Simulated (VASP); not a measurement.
Input of a VASP 6.6.1 run:

Contents of INCAR:

```
PREC = Accurate ; ENCUT = 520
EDIFF = 1E-6 ; ISMEAR = -1
SIGMA = 0.01 ; LREAL = Auto
LASPH = T ; NELM = 100
ALGO = Normal ; ISIF = 2
LWAVE = F ; LCHARG = F
GGA = PE ; NBANDS = 66
NELECT = 96.0
```

KPOINTS

```
regular mesh
0
Gamma
  3 3 3
```

Contents of POSCAR:

```
Li16PSe7
1.0
    0.0000000000      5.9520885296      5.9520885296
    5.9520885296      0.0000000000      5.9520885296
    5.9520885296      5.9520885296      0.0000000000
Li P Se
16 1 7
Direct
    0.3731131558      0.3731131558      0.3731131558
    0.3731131558      0.3731131558      0.8806605327
    0.3731131558      0.8806605327      0.3731131558
    0.3563417503      0.8812194166      0.8812194166
    0.8806605327      0.3731131558      0.3731131558
    0.8812194166      0.3563417503      0.8812194166
    0.8812194166      0.8812194166      0.3563417503
    0.8812194166      0.8812194166      0.8812194166
    0.1187805834      0.1187805834      0.1187805834
    0.1187805834      0.1187805834      0.6436582497
    0.1187805834      0.6436582497      0.1187805834
    0.1193394673      0.6268868442      0.6268868442
    0.6436582497      0.1187805834      0.1187805834
    0.6268868442      0.1193394673      0.6268868442
    0.6268868442      0.6268868442      0.1193394673
    0.6268868442      0.6268868442      0.6268868442
    0.0000000000      0.0000000000      0.0000000000
    0.0000000000      0.0000000000      0.5000000000
    0.0000000000      0.5000000000      0.0000000000
    0.0000000000      0.5000000000      0.5000000000
    0.5000000000      0.0000000000      0.0000000000
    0.5000000000      0.0000000000      0.5000000000
    0.5000000000      0.5000000000      0.0000000000
    0.5000000000      0.5000000000      0.5000000000
```

Potentials or basis: VASP PAW PBE potentials, release 64 (Li_sv, P, Se).

Launch:

```sh
$ cat potpaw_PBE.64/Li_sv/POTCAR potpaw_PBE.64/P/POTCAR potpaw_PBE.64/Se/POTCAR > POTCAR
$ mpirun -np 1 vasp_std > vasp.out
```

Task: Estimate the band gap on the k mesh.

Result: 2.06 eV, direct.

Forces in eV/Å, atoms in the order of the input:
```
Li   0.001  0.001  0.001
Li  -0.001 -0.001  0.001
Li  -0.001  0.001 -0.001
Li  -0.001  0.001  0.001
Li   0.001 -0.001 -0.001
Li   0.001 -0.001  0.001
Li   0.001  0.001 -0.001
Li  -0.001 -0.001 -0.001
Li   0.001  0.001  0.001
Li  -0.001 -0.001  0.001
Li  -0.001  0.001 -0.001
Li  -0.001  0.001  0.001
Li   0.001 -0.001 -0.001
Li   0.001 -0.001  0.001
Li   0.001  0.001 -0.001
Li  -0.001 -0.001 -0.001
P    0.000  0.000  0.000
Se   0.000  0.000  0.000
Se   0.000  0.000  0.000
Se   0.000  0.000  0.000
Se   0.000  0.000  0.000
Se   0.000  0.000  0.000
Se   0.000  0.000  0.000
Se   0.000  0.000  0.000
```

Caveat: the cell carries a net charge on a neutralising background, which shifts energy and pressure; the cell is charged against a uniform background, so pressure and absolute levels hang on convention.

Run time: the PBE single point behind this (24 atoms in its input) took 4.7 min of wall time on one MPI rank of AMD EPYC 7R13 (Zen 3). The host was shared, so the time is rough.
